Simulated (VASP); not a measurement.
# K2NiO2 (I4/mmm) in VASP: single point with PBEsol+U

Aim: the single point of K2NiO2 with PBEsol+U.

Program: VASP 6.6.1. These are calculated values, not measurements. Logs are shortened: lines on timing, memory, paths and dates and some standing lists are left out, and cuts for length are marked.

**1. The cell of the first run**

It takes space group I4/mmm (No. 139, tetragonal). Conventional cell: a = 3.953 Å, b = 3.953 Å, c = 12.838 Å, α = 90.00°, β = 90.00°, γ = 90.00°. Within 3.7 Å of K (site symmetry 4mm) lie 5 O at 2.71 to 2.81 Å and 4 Ni at 3.45 Å and 4 K at 3.67 Å. Within 2.2 Å of Ni (site symmetry 4/mmm) lie 2 O at 1.69 Å. Within 2.2 Å of O (site symmetry 4mm) lie 1 Ni at 1.69 Å.

**2. Single point, PBEsol+U, collinear spin, ferromagnetic start**

Contents of INCAR:

```
PREC = Accurate
ENCUT = 700
EDIFF = 1E-6
ISMEAR = 0
SIGMA = 0.05
LREAL = F
LASPH = T
NELM = 200
ALGO = Normal
ISIF = 2
LWAVE = F
LCHARG = F
ISPIN = 2
MAGMOM = 0 0 2 0 0
LORBIT = 11
LMAXMIX = 4
LDAU = T
LDAUTYPE = 2
LDAUL = -1 2 -1
LDAUU = 0 7 0
LDAUJ = 0 0 0
LDAUPRINT = 1
GGA = PS
NBANDS = 36
GGA_COMPAT = F
```

Contents of KPOINTS:

```
regular mesh
0
Gamma
  7 7 7
```

Contents of POSCAR:

```
K2NiO2
1.0
   -1.9763999300      1.9763999300      6.4191997600
    1.9763999300     -1.9763999300      6.4191997600
    1.9763999300      1.9763999300     -6.4191997600
K Ni O
2 1 2
Direct
    0.6574000000      0.6574000000      0.0000000000
    0.3426000000      0.3426000000      0.0000000000
    0.0000000000      0.0000000000      0.0000000000
    0.8686000000      0.8686000000      0.0000000000
    0.1314000000      0.1314000000      0.0000000000
```

Potentials or basis: VASP PAW PBE potentials, release 64 (K_sv, Ni_sv_GW, O).

On the command line:

```bash
$ cat potpaw_PBE.64/K_sv/POTCAR potpaw_PBE.64/Ni_sv_GW/POTCAR potpaw_PBE.64/O/POTCAR > POTCAR
$ mpirun -np 1 vasp_std > vasp.out
```

OUTCAR:

```text
PREC = Accurate
   ENCUT = 700
   EDIFF = 1E-6
   ISMEAR = 0
   LREAL = F
   LASPH = T
   NELM = 200
   ISIF = 2
   ISPIN = 2
   LORBIT = 11
   GGA = PS

 ion  position               nearest neighbor table
   1  0.657  0.657  0.000-   4 2.71   5 2.81   5 2.81   5 2.81   5 2.81   2 3.67   2 3.67   2 3.67
                             2 3.67
   2  0.343  0.343  0.000-   5 2.71   4 2.81   4 2.81   4 2.81   4 2.81   1 3.67   1 3.67   1 3.67
                             1 3.67
   3  0.000  0.000  0.000-   4 1.69   5 1.69
   4  0.869  0.869  0.000-   3 1.69   1 2.71   2 2.81   2 2.81   2 2.81   2 2.81
   5  0.131  0.131  0.000-   3 1.69   2 2.71   1 2.81   1 2.81   1 2.81   1 2.81

  LATTYP: Found a body centered tetragonal cell.
 ALAT       =     3.9527998600
 C/A-ratio  =     3.2479255148

  Lattice vectors:

 A1 = (  -1.9763999300,   1.9763999300,   6.4191997600)
 A2 = (   1.9763999300,  -1.9763999300,   6.4191997600)
 A3 = (   1.9763999300,   1.9763999300,  -6.4191997600)

Analysis of symmetry for initial positions (statically):
=====================================================================
 Subroutine PRICEL returns:
 Original cell was already a primitive cell.

 Routine SETGRP: Setting up the symmetry group for a
 body centered tetragonal supercell.

 Subroutine GETGRP returns: Found 16 space group operations
 (whereof 16 operations were pure point group operations)
 out of a pool of 16 trial point group operations.

The static configuration has the point symmetry D_4h.

Analysis of symmetry for dynamics (positions and initial velocities):
=====================================================================
 Subroutine PRICEL returns:
 Original cell was already a primitive cell.

 Routine SETGRP: Setting up the symmetry group for a
 body centered tetragonal supercell.

 Subroutine GETGRP returns: Found 16 space group operations
 (whereof 16 operations were pure point group operations)
 out of a pool of 16 trial point group operations.

The dynamic configuration has the point symmetry D_4h.

Analysis of structural, dynamic, and magnetic symmetry:
=====================================================================
 Subroutine PRICEL returns:
 Original cell was already a primitive cell.

 Routine SETGRP: Setting up the symmetry group for a
 body centered tetragonal supercell.

 Subroutine GETGRP returns: Found 16 space group operations
 (whereof 16 operations were pure point group operations)
 out of a pool of 16 trial point group operations.

The overall configuration has the point symmetry D_4h.

 Subroutine INISYM returns: Found 16 space group operations
 (whereof 16 operations are pure point group operations),
 and found     1 'primitive' translations

----------------------------------------------------------------------------------------

                                     Primitive cell

  volume of cell :     100.2976

  direct lattice vectors                    reciprocal lattice vectors
    -1.976399930  1.976399930  6.419199760     0.000000000  0.252985235  0.077891329
     1.976399930 -1.976399930  6.419199760     0.252985235  0.000000000  0.077891329
     1.976399930  1.976399930 -6.419199760     0.252985235  0.252985235  0.000000000

  length of vectors
     7.001316942  7.001316942  7.001316942     0.264704719  0.264704719  0.357775150

  position of ions in fractional coordinates (direct lattice)
     0.657400000  0.657400000  0.000000000
     0.342600000  0.342600000  0.000000000
     0.000000000  0.000000000  0.000000000
     0.868600000  0.868600000  0.000000000
     0.131400000  0.131400000  0.000000000

  ion indices of the primitive-cell ions
   primitive index   ion index
                 1           1
                 2           2
                 3           3
                 4           4
                 5           5

----------------------------------------------------------------------------------------

 KPOINTS: regular mesh

Automatic generation of k-mesh.
 Grid dimensions read from file:
 generate k-points for:    7    7    7

 Generating k-lattice:

  Cartesian coordinates                     Fractional coordinates (reciprocal lattice)
     0.000000000  0.036140748  0.011127333     0.142857143  0.000000000 -0.000000000
[... 42 lines left out ...]
   number of dos      NEDOS =    301   number of ions     NIONS =      5
   total plane-waves  NPLWV = 216000
   dimension x,y,z NGX =    60 NGY =   60 NGZ =   60
   dimension x,y,z NGXF=   120 NGYF=  120 NGZF=  120
   ions per type =               2   1   2
   NGX,Y,Z   is equivalent  to a cutoff of  14.25, 14.25, 14.25 a.u.
   NGXF,Y,Z  is equivalent  to a cutoff of  28.49, 28.49, 28.49 a.u.
 SYSTEM =  unknown system
   PREC   = accura    normal or accurate (medium, high low for compatibility)
   ISTART =      0    job   : 0-new  1-cont  2-samecut
   ICHARG =      2    charge: 1-file 2-atom 10-const
   ISPIN  =      2    spin polarized calculation?
   LNONCOLLINEAR =      F non collinear calculations
   LSORBIT =      F    spin-orbit coupling
   LASPH  =      T    aspherical Exc in radial PAW
   ENCUT  =  700.0 eV  51.45 Ry    7.17 a.u.  15.10 15.10 15.10*2*pi/ulx,y,z
   NELM   =    200;   NELMIN=  2; NELMDL= -5     # of ELM steps
   EDIFF  = 0.1E-05   stopping-criterion for ELM
   LREAL  =      F    real-space projection
   EDIFFG = 0.1E-04   stopping-criterion for IOM
   NSW    =      0    number of steps for IOM
   IBRION =     -1    ionic relax: 0-MD 1-quasi-New 2-CG
   NFREE  =      0    steps in history (QN), initial steepest desc. (CG)
   ISIF   =      2    stress and relaxation
   ISYM   =      2    0-nonsym 1-usesym 2-fastsym
   POTIM  = 0.5000    time-step for ionic-motion
   TEBEG  =    0.0;   TEEND  =   0.0 temperature during run
   PSTRESS=    0.0 pullay stress
   NELECT =      48.0000    total number of electrons
   NUPDOWN=      -1.0000    fix difference up-down
   EMIN   =  10.00;   EMAX   =-10.00  energy-range for DOS
   EFERMI =   0.00;   METHOD = LEGACY
   ISMEAR =     0;   SIGMA  =   0.05  broadening in eV -4-tet -1-fermi 0-gaus
   EFERMI_NEDOS =   21; number of points for ismear=-14 and -15
   IALGO  =     38    algorithm
   IMIX   =      4    mixing-type and parameters
     AMIX     =   0.40;   BMIX     =  1.00
     AMIX_MAG =   1.60;   BMIX_MAG =  1.00
  volume/ion in A,a.u.               =      20.06       135.37
  Fermi-wavevector in a.u.,A,eV,Ry     =   1.280536  2.419862 22.310452  1.639772
  Thomas-Fermi vector in A             =   2.412958
   LORBIT       =     11    0 simple, 1 ext, 2 COOP (PROOUT), +10 PAW based schemes
 LDA+U is selected, type is set to LDAUTYPE =  2
   angular momentum for each species LDAUL =    -1    2   -1
   U (eV)           for each species LDAUU =   0.0  7.0  0.0
   J (eV)           for each species LDAUJ =   0.0  0.0  0.0
   GGA     = PS    functional components
   LHFCALC =     F    Hartree Fock is set to
   AEXX    =    0.0000 exact exchange contribution
   IVDW    =     0    specifies the selected vdW correction
   LEPSILON=     F    determine dielectric tensor
   LRPA    =     F    only Hartree local field effects (RPA)
 spin polarized calculation
 Gauss-broadening in eV      SIGMA  =   0.05
  energy-cutoff  :      700.00
  volume of cell :      100.30
 maximum number of plane-waves:      4251
   NGX = 31   NGY = 31   NGZ = 31

atom =   3  type =  2  l = 2

 onsite density matrix

spin component  1

  0.9291  0.0000 -0.0000  0.0000 -0.0000
  0.0000  0.9604  0.0000 -0.0000  0.0000
 -0.0000  0.0000  0.8583 -0.0000  0.0000
  0.0000 -0.0000 -0.0000  0.9604  0.0000
 -0.0000  0.0000  0.0000  0.0000  0.9302

spin component  2

  0.9168 -0.0000  0.0000  0.0000  0.0000
 -0.0000  0.1970 -0.0000  0.0000 -0.0000
  0.0000 -0.0000  0.8110 -0.0000 -0.0000
  0.0000  0.0000 -0.0000  0.1970 -0.0000
  0.0000 -0.0000 -0.0000 -0.0000  0.9184

 occupancies and eigenvectors

  o =  0.1970  v =  0.0000  0.0000  0.0000  0.0000  0.0000  0.0000 -0.9979  0.0000  0.0646  0.0000      0.0000  0.0000  0.0000  0.0000  0.0000  0.0000  0.0000  0.0000  0.0000  0.0000
  o =  0.1970  v =  0.0000  0.0000  0.0000  0.0000  0.0000  0.0000  0.0646  0.0000  0.9979  0.0000      0.0000  0.0000  0.0000  0.0000  0.0000  0.0000  0.0000  0.0000  0.0000  0.0000
  o =  0.8110  v =  0.0000  0.0000  0.0000  0.0000  0.0000  0.0000 -0.0000  1.0000  0.0000 -0.0000      0.0000  0.0000  0.0000  0.0000  0.0000  0.0000  0.0000  0.0000  0.0000  0.0000
  o =  0.8583  v =  0.0000 -0.0000 -1.0000  0.0000  0.0000  0.0000  0.0000  0.0000  0.0000  0.0000      0.0000  0.0000  0.0000  0.0000  0.0000  0.0000  0.0000  0.0000  0.0000  0.0000
  o =  0.9168  v =  0.0000  0.0000  0.0000  0.0000  0.0000  1.0000  0.0000  0.0000  0.0000  0.0000      0.0000  0.0000  0.0000  0.0000  0.0000  0.0000  0.0000  0.0000  0.0000  0.0000
  o =  0.9184  v =  0.0000  0.0000  0.0000  0.0000  0.0000  0.0000  0.0000 -0.0000 -0.0000 -1.0000      0.0000  0.0000  0.0000  0.0000  0.0000  0.0000  0.0000  0.0000  0.0000  0.0000
  o =  0.9291  v =  1.0000  0.0000  0.0000  0.0000  0.0000  0.0000  0.0000  0.0000  0.0000  0.0000      0.0000  0.0000  0.0000  0.0000  0.0000  0.0000  0.0000  0.0000  0.0000  0.0000
  o =  0.9302  v =  0.0000  0.0000  0.0000  0.0000  1.0000  0.0000  0.0000  0.0000  0.0000  0.0000      0.0000  0.0000  0.0000  0.0000  0.0000  0.0000  0.0000  0.0000  0.0000  0.0000
  o =  0.9604  v =  0.0000 -0.0154  0.0000  0.9999 -0.0000  0.0000  0.0000  0.0000  0.0000  0.0000      0.0000  0.0000  0.0000  0.0000  0.0000  0.0000  0.0000  0.0000  0.0000  0.0000
  o =  0.9604  v =  0.0000  0.9999 -0.0000  0.0154 -0.0000  0.0000  0.0000  0.0000  0.0000  0.0000      0.0000  0.0000  0.0000  0.0000  0.0000  0.0000  0.0000  0.0000  0.0000  0.0000

 number of electron      48.0000007 magnetization       2.0000162

 Free energy of the ion-electron system (eV)
  ---------------------------------------------------
  ext. energy  EPLUGINS =         0.00000000
  ---------------------------------------------------
  free energy    TOTEN  =       -21.52231573 eV

  energy without entropy =      -21.52231573  energy(sigma->0) =      -21.52231573

 E-fermi :   0.1025     XC(G=0):  -8.8354

 val. band max:       -0.3553318228   @ k =  -0.4286  -0.4286   0.4286
 cond. band min:       2.6649655806   @ k =   0.0000   0.0000   0.0000
 fundamental gap:      3.0202974034
 Fermi energy:         0.1024781871

 spin component 1

 k-point     1 :       0.0000    0.0000    0.0000
  band No.  band energies     occupation
      1    -103.7509      1.00000
      2     -65.4307      1.00000
      3     -63.6669      1.00000
      4     -63.6669      1.00000
      5     -28.4625      1.00000
      6     -28.3892      1.00000
[... 1865 lines left out ...]
     35      10.6354      0.00000
     36      11.0232      0.00000

 [... further k-points ...]

------------------------ aborting loop because EDIFF is reached ----------------------------------------

  FORCE on cell =-STRESS in cart. coord.  units (eV):
  Direction    XX          YY          ZZ          XY          YZ          ZX
  --------------------------------------------------------------------------------------
  -------------------------------------------------------------------------------------
  Total       -0.6613270     -0.6613270      1.5997719      0.0000000      0.0000000      0.0000000
  in kB      -10.5641922    -10.5641922     25.5551308      0.0000000      0.0000000      0.0000000
  external PRESSURE =       1.4755821 kB  Pullay stress =       0.0000000 kB

 VOLUME and BASIS-vectors are now :
 -----------------------------------------------------------------------------
  energy-cutoff  :      700.00
  volume of cell :      100.30
      direct lattice vectors                 reciprocal lattice vectors
    -1.976399930  1.976399930  6.419199760     0.000000000  0.252985235  0.077891329
     1.976399930 -1.976399930  6.419199760     0.252985235  0.000000000  0.077891329
     1.976399930  1.976399930 -6.419199760     0.252985235  0.252985235  0.000000000

 POSITION                                       TOTAL-FORCE (eV/Angst)
 -----------------------------------------------------------------------------------
      0.00000      0.00000      8.43996        -0.000000     -0.000000      0.066213
      0.00000      0.00000      4.39844        -0.000000     -0.000000     -0.066213
      0.00000      0.00000      0.00000        -0.000000     -0.000000      0.000000
      0.00000      0.00000     11.15143         0.000000      0.000000     -0.628063
      0.00000      0.00000      1.68697        -0.000000     -0.000000      0.628063
 -----------------------------------------------------------------------------------
    total drift:                                0.000000      0.000000      0.000000

  FREE ENERGIE OF THE ION-ELECTRON SYSTEM (eV)
  ---------------------------------------------------
  free  energy   TOTEN  =       -21.5223157295 eV

  energy  without entropy=      -21.5223157295  energy(sigma->0) =      -21.52231573

 total charge

# of ion       s       p       d       f       tot
--------------------------------------------------
    1        1.959   5.572   0.036   0.000   7.568
    2        1.959   5.572   0.036   0.000   7.568
    3        2.319   6.380   7.650   0.023  16.373
    4        1.556   3.398   0.000   0.000   4.954
    5        1.556   3.398   0.000   0.000   4.954
--------------------------------------------------
tot          9.350  24.322   7.721   0.023  41.416

 magnetization (x)

# of ion       s       p       d       f       tot
--------------------------------------------------
    1        0.000   0.000   0.001   0.000   0.001
    2        0.000   0.000   0.001   0.000   0.001
    3        0.003  -0.000   1.597   0.000   1.600
    4        0.002   0.184   0.000   0.000   0.186
    5        0.002   0.184   0.000   0.000   0.186
--------------------------------------------------
tot          0.007   0.369   1.599   0.000   1.975
```

Wall time 12 min (1 thread of Intel Xeon 6975P-C (Granite Rapids), shared host); peak memory 0.9 GiB.

Results:

* Free energy: -21.5223 eV
* Pressure: 0.1 GPa
* Largest force: 0.628 eV/Å
* Band gap on the k mesh: 3.02 eV
* Net moment: 2.00 μB per cell
* Site moments: K +0.00; Ni +1.60; O +0.19 μB
* Valence electrons inside the program's atomic spheres: K 7.57; Ni 16.37; O 4.95

Forces on the atoms (eV/Å):
```
K    0.000  0.000  0.066
K    0.000  0.000 -0.066
Ni   0.000  0.000  0.000
O    0.000  0.000 -0.628
O    0.000  0.000  0.628
```

Stress tensor (GPa, compression positive):
```
-1.06  0.00  0.00
 0.00 -1.06  0.00
 0.00  0.00  2.56
```

Levels at points of the mesh, in eV from the valence-band top:
Spin up:
| k point | band 22 | band 23 | band 24 | band 25 | band 26 | band 27 | band 28 | band 29 |
| --- | --- | --- | --- | --- | --- | --- | --- | --- |
| (0.00, 0.00, 0.00) | -0.97 | -0.97 | 0.00 | 0.00 | 3.02 | 6.18 | 6.87 | 7.16 |
Spin down:
| k point | band 20 | band 21 | band 22 | band 23 | band 24 | band 25 | band 26 | band 27 |
| --- | --- | --- | --- | --- | --- | --- | --- | --- |
| (0.00, 0.00, 0.00) | -1.30 | -1.21 | -0.58 | -0.58 | 3.32 | 3.39 | 3.39 | 6.22 |

Eigenvalues of the final occupation matrices:
```csv
site,spin,trace,eigenvalues
site 3 d,1,4.64,0.86 0.93 0.93 0.96 0.96
site 3 d,2,3.04,0.20 0.20 0.81 0.92 0.92
```

Caveat: the PAW data sets were made with another functional, which shifts forces and pressure a little; a cell with one magnetic atom can't hold antiferromagnetic order, which such compounds often take. The state reached can hang on the start; a lower one may exist.
